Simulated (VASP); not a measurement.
# BPd2 (Pnnm) in VASP: notebook, part 2 of 2

VASP 6.6.1. The steps go on from the part before.

## (3) Single point, PBEsol, collinear spin

This run uses another cell than the first one, of 12.47 Å³/atom.

Contents of INCAR:

```
PREC = Accurate
ENCUT = 500
EDIFF = 1E-6
ISMEAR = 0
SIGMA = 0.1
LREAL = False
LASPH = True
NELM = 200
ALGO = Normal
ISIF = 2
LWAVE = False
LCHARG = False
ISPIN = 2
MAGMOM = 0 0 1 1 1 1
LORBIT = 11
LMAXMIX = 4
GGA = PS
NBANDS = 36
GGA_COMPAT = False
```

Contents of KPOINTS:

```
Automatic mesh
0
Gamma
  4 4 6
```

Contents of POSCAR:

```
BPd2
1.0
    4.6918000000      0.0000000000      0.0000000000
    0.0000000000      5.1271000000      0.0000000000
    0.0000000000      0.0000000000      3.1096000000
B Pd
2 4
Direct
    0.0000000000      0.0000000000      0.0000000000
    0.5000000000      0.5000000000      0.5000000000
    0.2500000000      0.3448900000      0.0000000000
    0.7500000000      0.6551100000      0.0000000000
    0.7500000000      0.1551100000      0.5000000000
    0.2500000000      0.8448900000      0.5000000000
```

Potentials or basis: VASP PAW PBE potentials, release 64 (B, Pd).

The run is started by

```
$ cat potpaw_PBE.64/B/POTCAR potpaw_PBE.64/Pd/POTCAR > POTCAR
$ mpirun -np 1 vasp_std > vasp.out
```

OUTCAR:

```text
PREC = Accurate
   ENCUT = 500
   EDIFF = 1E-6
   ISMEAR = 0
   LREAL = False
   LASPH = True
   NELM = 200
   ISIF = 2
   ISPIN = 2
   LORBIT = 11
   GGA = PS

 ion  position               nearest neighbor table
   1  0.000  0.000  0.000-   5 2.10   6 2.10   5 2.10   6 2.10   3 2.12   4 2.12
   2  0.500  0.500  0.500-   3 2.10   4 2.10   3 2.10   4 2.10   5 2.12   6 2.12
   3  0.250  0.345  0.000-   2 2.10   2 2.10   1 2.12   4 2.83   4 2.83   5 2.98   5 2.98   5 2.98
                             5 2.98   6 3.00   6 3.00   6 3.00   6 3.00
   4  0.750  0.655  0.000-   2 2.10   2 2.10   1 2.12   3 2.83   3 2.83   6 2.98   6 2.98   6 2.98
                             6 2.98   5 3.00   5 3.00   5 3.00   5 3.00
   5  0.750  0.155  0.500-   1 2.10   1 2.10   2 2.12   6 2.83   6 2.83   3 2.98   3 2.98   3 2.98
                             3 2.98   4 3.00   4 3.00   4 3.00   4 3.00
   6  0.250  0.845  0.500-   1 2.10   1 2.10   2 2.12   5 2.83   5 2.83   4 2.98   4 2.98   4 2.98
                             4 2.98   3 3.00   3 3.00   3 3.00   3 3.00

  LATTYP: Found a simple orthorhombic cell.
 ALAT       =     3.1096000000
 B/A-ratio  =     1.5088114227
 C/A-ratio  =     1.6487972730

  Lattice vectors:

 A1 = (   0.0000000000,   0.0000000000,   3.1096000000)
 A2 = (   4.6918000000,   0.0000000000,   0.0000000000)
 A3 = (   0.0000000000,   5.1271000000,   0.0000000000)

Analysis of symmetry for initial positions (statically):
=====================================================================
 Subroutine PRICEL returns:
 Original cell was already a primitive cell.

 Routine SETGRP: Setting up the symmetry group for a
 simple orthorhombic supercell.

 Subroutine GETGRP returns: Found  8 space group operations
 (whereof  4 operations were pure point group operations)
 out of a pool of  8 trial point group operations.

The static configuration has the point symmetry C_2h.
 The point group associated with its full space group is D_2h.

Analysis of symmetry for dynamics (positions and initial velocities):
=====================================================================
 Subroutine PRICEL returns:
 Original cell was already a primitive cell.

 Routine SETGRP: Setting up the symmetry group for a
 simple orthorhombic supercell.

 Subroutine GETGRP returns: Found  8 space group operations
 (whereof  4 operations were pure point group operations)
 out of a pool of  8 trial point group operations.

The dynamic configuration has the point symmetry C_2h.
 The point group associated with its full space group is D_2h.

Analysis of structural, dynamic, and magnetic symmetry:
=====================================================================
 Subroutine PRICEL returns:
 Original cell was already a primitive cell.

 Routine SETGRP: Setting up the symmetry group for a
 simple orthorhombic supercell.

 Subroutine GETGRP returns: Found  8 space group operations
 (whereof  4 operations were pure point group operations)
 out of a pool of  8 trial point group operations.

The overall configuration has the point symmetry C_2h.
 The point group associated with its full space group is D_2h.

 Subroutine INISYM returns: Found  8 space group operations
 (whereof  4 operations are pure point group operations),
 and found     1 'primitive' translations

----------------------------------------------------------------------------------------

                                     Primitive cell

  volume of cell :      74.8024

  direct lattice vectors                    reciprocal lattice vectors
     4.691800000  0.000000000  0.000000000     0.213137815  0.000000000  0.000000000
     0.000000000  5.127100000  0.000000000     0.000000000  0.195042032  0.000000000
[... 109 lines left out ...]
   EFERMI_NEDOS =   21; number of points for ismear=-14 and -15
   IALGO  =     38    algorithm
   IMIX   =      4    mixing-type and parameters
     AMIX     =   0.40;   BMIX     =  1.00
     AMIX_MAG =   1.60;   BMIX_MAG =  1.00
  volume/ion in A,a.u.               =      12.47        84.13
  Fermi-wavevector in a.u.,A,eV,Ry     =   1.392159  2.630799 26.369542  1.938107
  Thomas-Fermi vector in A             =   2.515929
   LORBIT       =     11    0 simple, 1 ext, 2 COOP (PROOUT), +10 PAW based schemes
   GGA     = PS    functional components
   LHFCALC =     F    Hartree Fock is set to
   AEXX    =    0.0000 exact exchange contribution
   IVDW    =     0    specifies the selected vdW correction
   LEPSILON=     F    determine dielectric tensor
   LRPA    =     F    only Hartree local field effects (RPA)
 spin polarized calculation
 Gauss-broadening in eV      SIGMA  =   0.10
  energy-cutoff  :      500.00
  volume of cell :       74.80
 maximum number of plane-waves:      1919
 NGX is ok and might be reduce to    36
   NGX = 17   NGY = 19   NGZ = 11

 number of electron      46.0000021 magnetization      -0.0221603

 number of electron      46.0000021 magnetization       0.0004562

 Free energy of the ion-electron system (eV)
  ---------------------------------------------------
  ext. energy  EPLUGINS =         0.00000000
  ---------------------------------------------------
  free energy    TOTEN  =       -39.65704038 eV

  energy without entropy =      -39.64463599  energy(sigma->0) =      -39.65083819

 E-fermi :   9.3184     XC(G=0): -12.9236

 val. band max:        9.2272493731   @ k =   0.0000   0.0000   0.0000
 cond. band min:       9.3498412914   @ k =   0.5000   0.2500   0.3333
 fundamental gap:      0.1225919183
 Fermi energy:         9.3184494319

 spin component 1

 k-point     1 :       0.0000    0.0000    0.0000
  band No.  band energies     occupation
      1      -1.3758      1.00000
      2       1.3972      1.00000
      3       2.5569      1.00000
      4       3.0153      1.00000
      5       3.3280      1.00000
      6       4.0108      1.00000
[... 901 lines left out ...]
     34      19.2718      0.00000
     35      21.2510      0.00000

 [... further k-points ...]

 spin component 2

 k-point     1 :       0.0000    0.0000    0.0000
  band No.  band energies     occupation
      1      -1.3757      1.00000
      2       1.3973      1.00000
      3       2.5569      1.00000
      4       3.0153      1.00000
      5       3.3280      1.00000
      6       4.0108      1.00000
[... 901 lines left out ...]
     34      19.2719      0.00000
     35      21.2511      0.00000

 [... further k-points ...]

 [bands above 35 left out]

------------------------ aborting loop because EDIFF is reached ----------------------------------------

  FORCE on cell =-STRESS in cart. coord.  units (eV):
  Direction    XX          YY          ZZ          XY          YZ          ZX
  --------------------------------------------------------------------------------------
  -------------------------------------------------------------------------------------
  Total       -0.4267613     -0.7162382     -0.2327600      0.0000000      0.0000000      0.0000000
  in kB       -9.1407065    -15.3409507     -4.9854356      0.0000000      0.0000000      0.0000000
  external PRESSURE =      -9.8223642 kB  Pullay stress =       0.0000000 kB

 VOLUME and BASIS-vectors are now :
 -----------------------------------------------------------------------------
  energy-cutoff  :      500.00
  volume of cell :       74.80
      direct lattice vectors                 reciprocal lattice vectors
     4.691800000  0.000000000  0.000000000     0.213137815  0.000000000  0.000000000
     0.000000000  5.127100000  0.000000000     0.000000000  0.195042032  0.000000000
     0.000000000  0.000000000  3.109600000     0.000000000  0.000000000  0.321584770

 POSITION                                       TOTAL-FORCE (eV/Angst)
 -----------------------------------------------------------------------------------
      0.00000      0.00000      0.00000         0.000000      0.000000      0.000000
      2.34590      2.56355      1.55480         0.000000      0.000000      0.000000
      1.17295      1.76829      0.00000         0.128049      0.012425      0.000000
      3.51885      3.35881      0.00000        -0.128049     -0.012425     -0.000000
      3.51885      0.79526      1.55480         0.128049     -0.012425      0.000000
      1.17295      4.33184      1.55480        -0.128049      0.012425      0.000000
 -----------------------------------------------------------------------------------
    total drift:                                0.000000      0.000000      0.000000

  FREE ENERGIE OF THE ION-ELECTRON SYSTEM (eV)
  ---------------------------------------------------
  free  energy   TOTEN  =       -39.6570403827 eV

  energy  without entropy=      -39.6446359927  energy(sigma->0) =      -39.65083819

 total charge

# of ion       s       p       d       tot
------------------------------------------
    1        0.731   1.071   0.000   1.802
    2        0.731   1.071   0.000   1.802
    3        0.483   0.608   8.585   9.677
    4        0.483   0.608   8.585   9.677
    5        0.483   0.608   8.585   9.677
    6        0.483   0.608   8.585   9.677
--------------------------------------------------
tot          3.395   4.575  34.342  42.313

 magnetization (x)

# of ion       s       p       d       tot
------------------------------------------
    1        0.000   0.000   0.000   0.000
    2        0.000   0.000   0.000   0.000
    3        0.000   0.000  -0.000  -0.000
    4        0.000   0.000  -0.000  -0.000
    5        0.000   0.000  -0.000  -0.000
    6        0.000   0.000  -0.000  -0.000
--------------------------------------------------
tot          0.000   0.000  -0.000   0.000
```

It took 4.4 min on 1 thread of Oxide Virtual Turin-like, shared host; peak memory 0.25 GiB.

Results:

```
Free energy                                           : -39.6570 eV
Pressure                                              : -1.0 GPa
Largest force                                         : 0.129 eV/Å
Band gap on the k mesh                                : zero (filled and empty bands overlap)
Net moment                                            : 0.00 μB per cell
Valence electrons inside the program's atomic spheres : B 1.80; Pd 9.68
```

Forces in eV/Å, atoms in the order of the input:
```
B    0.000  0.000  0.000
B    0.000  0.000  0.000
Pd   0.128  0.012  0.000
Pd  -0.128 -0.012  0.000
Pd   0.128 -0.012  0.000
Pd  -0.128  0.012  0.000
```

Caveat: the PAW data sets were made with another functional, which shifts forces and pressure a little.

The gap in the log of VASP goes by the Fermi energy; the results here count the filled bands.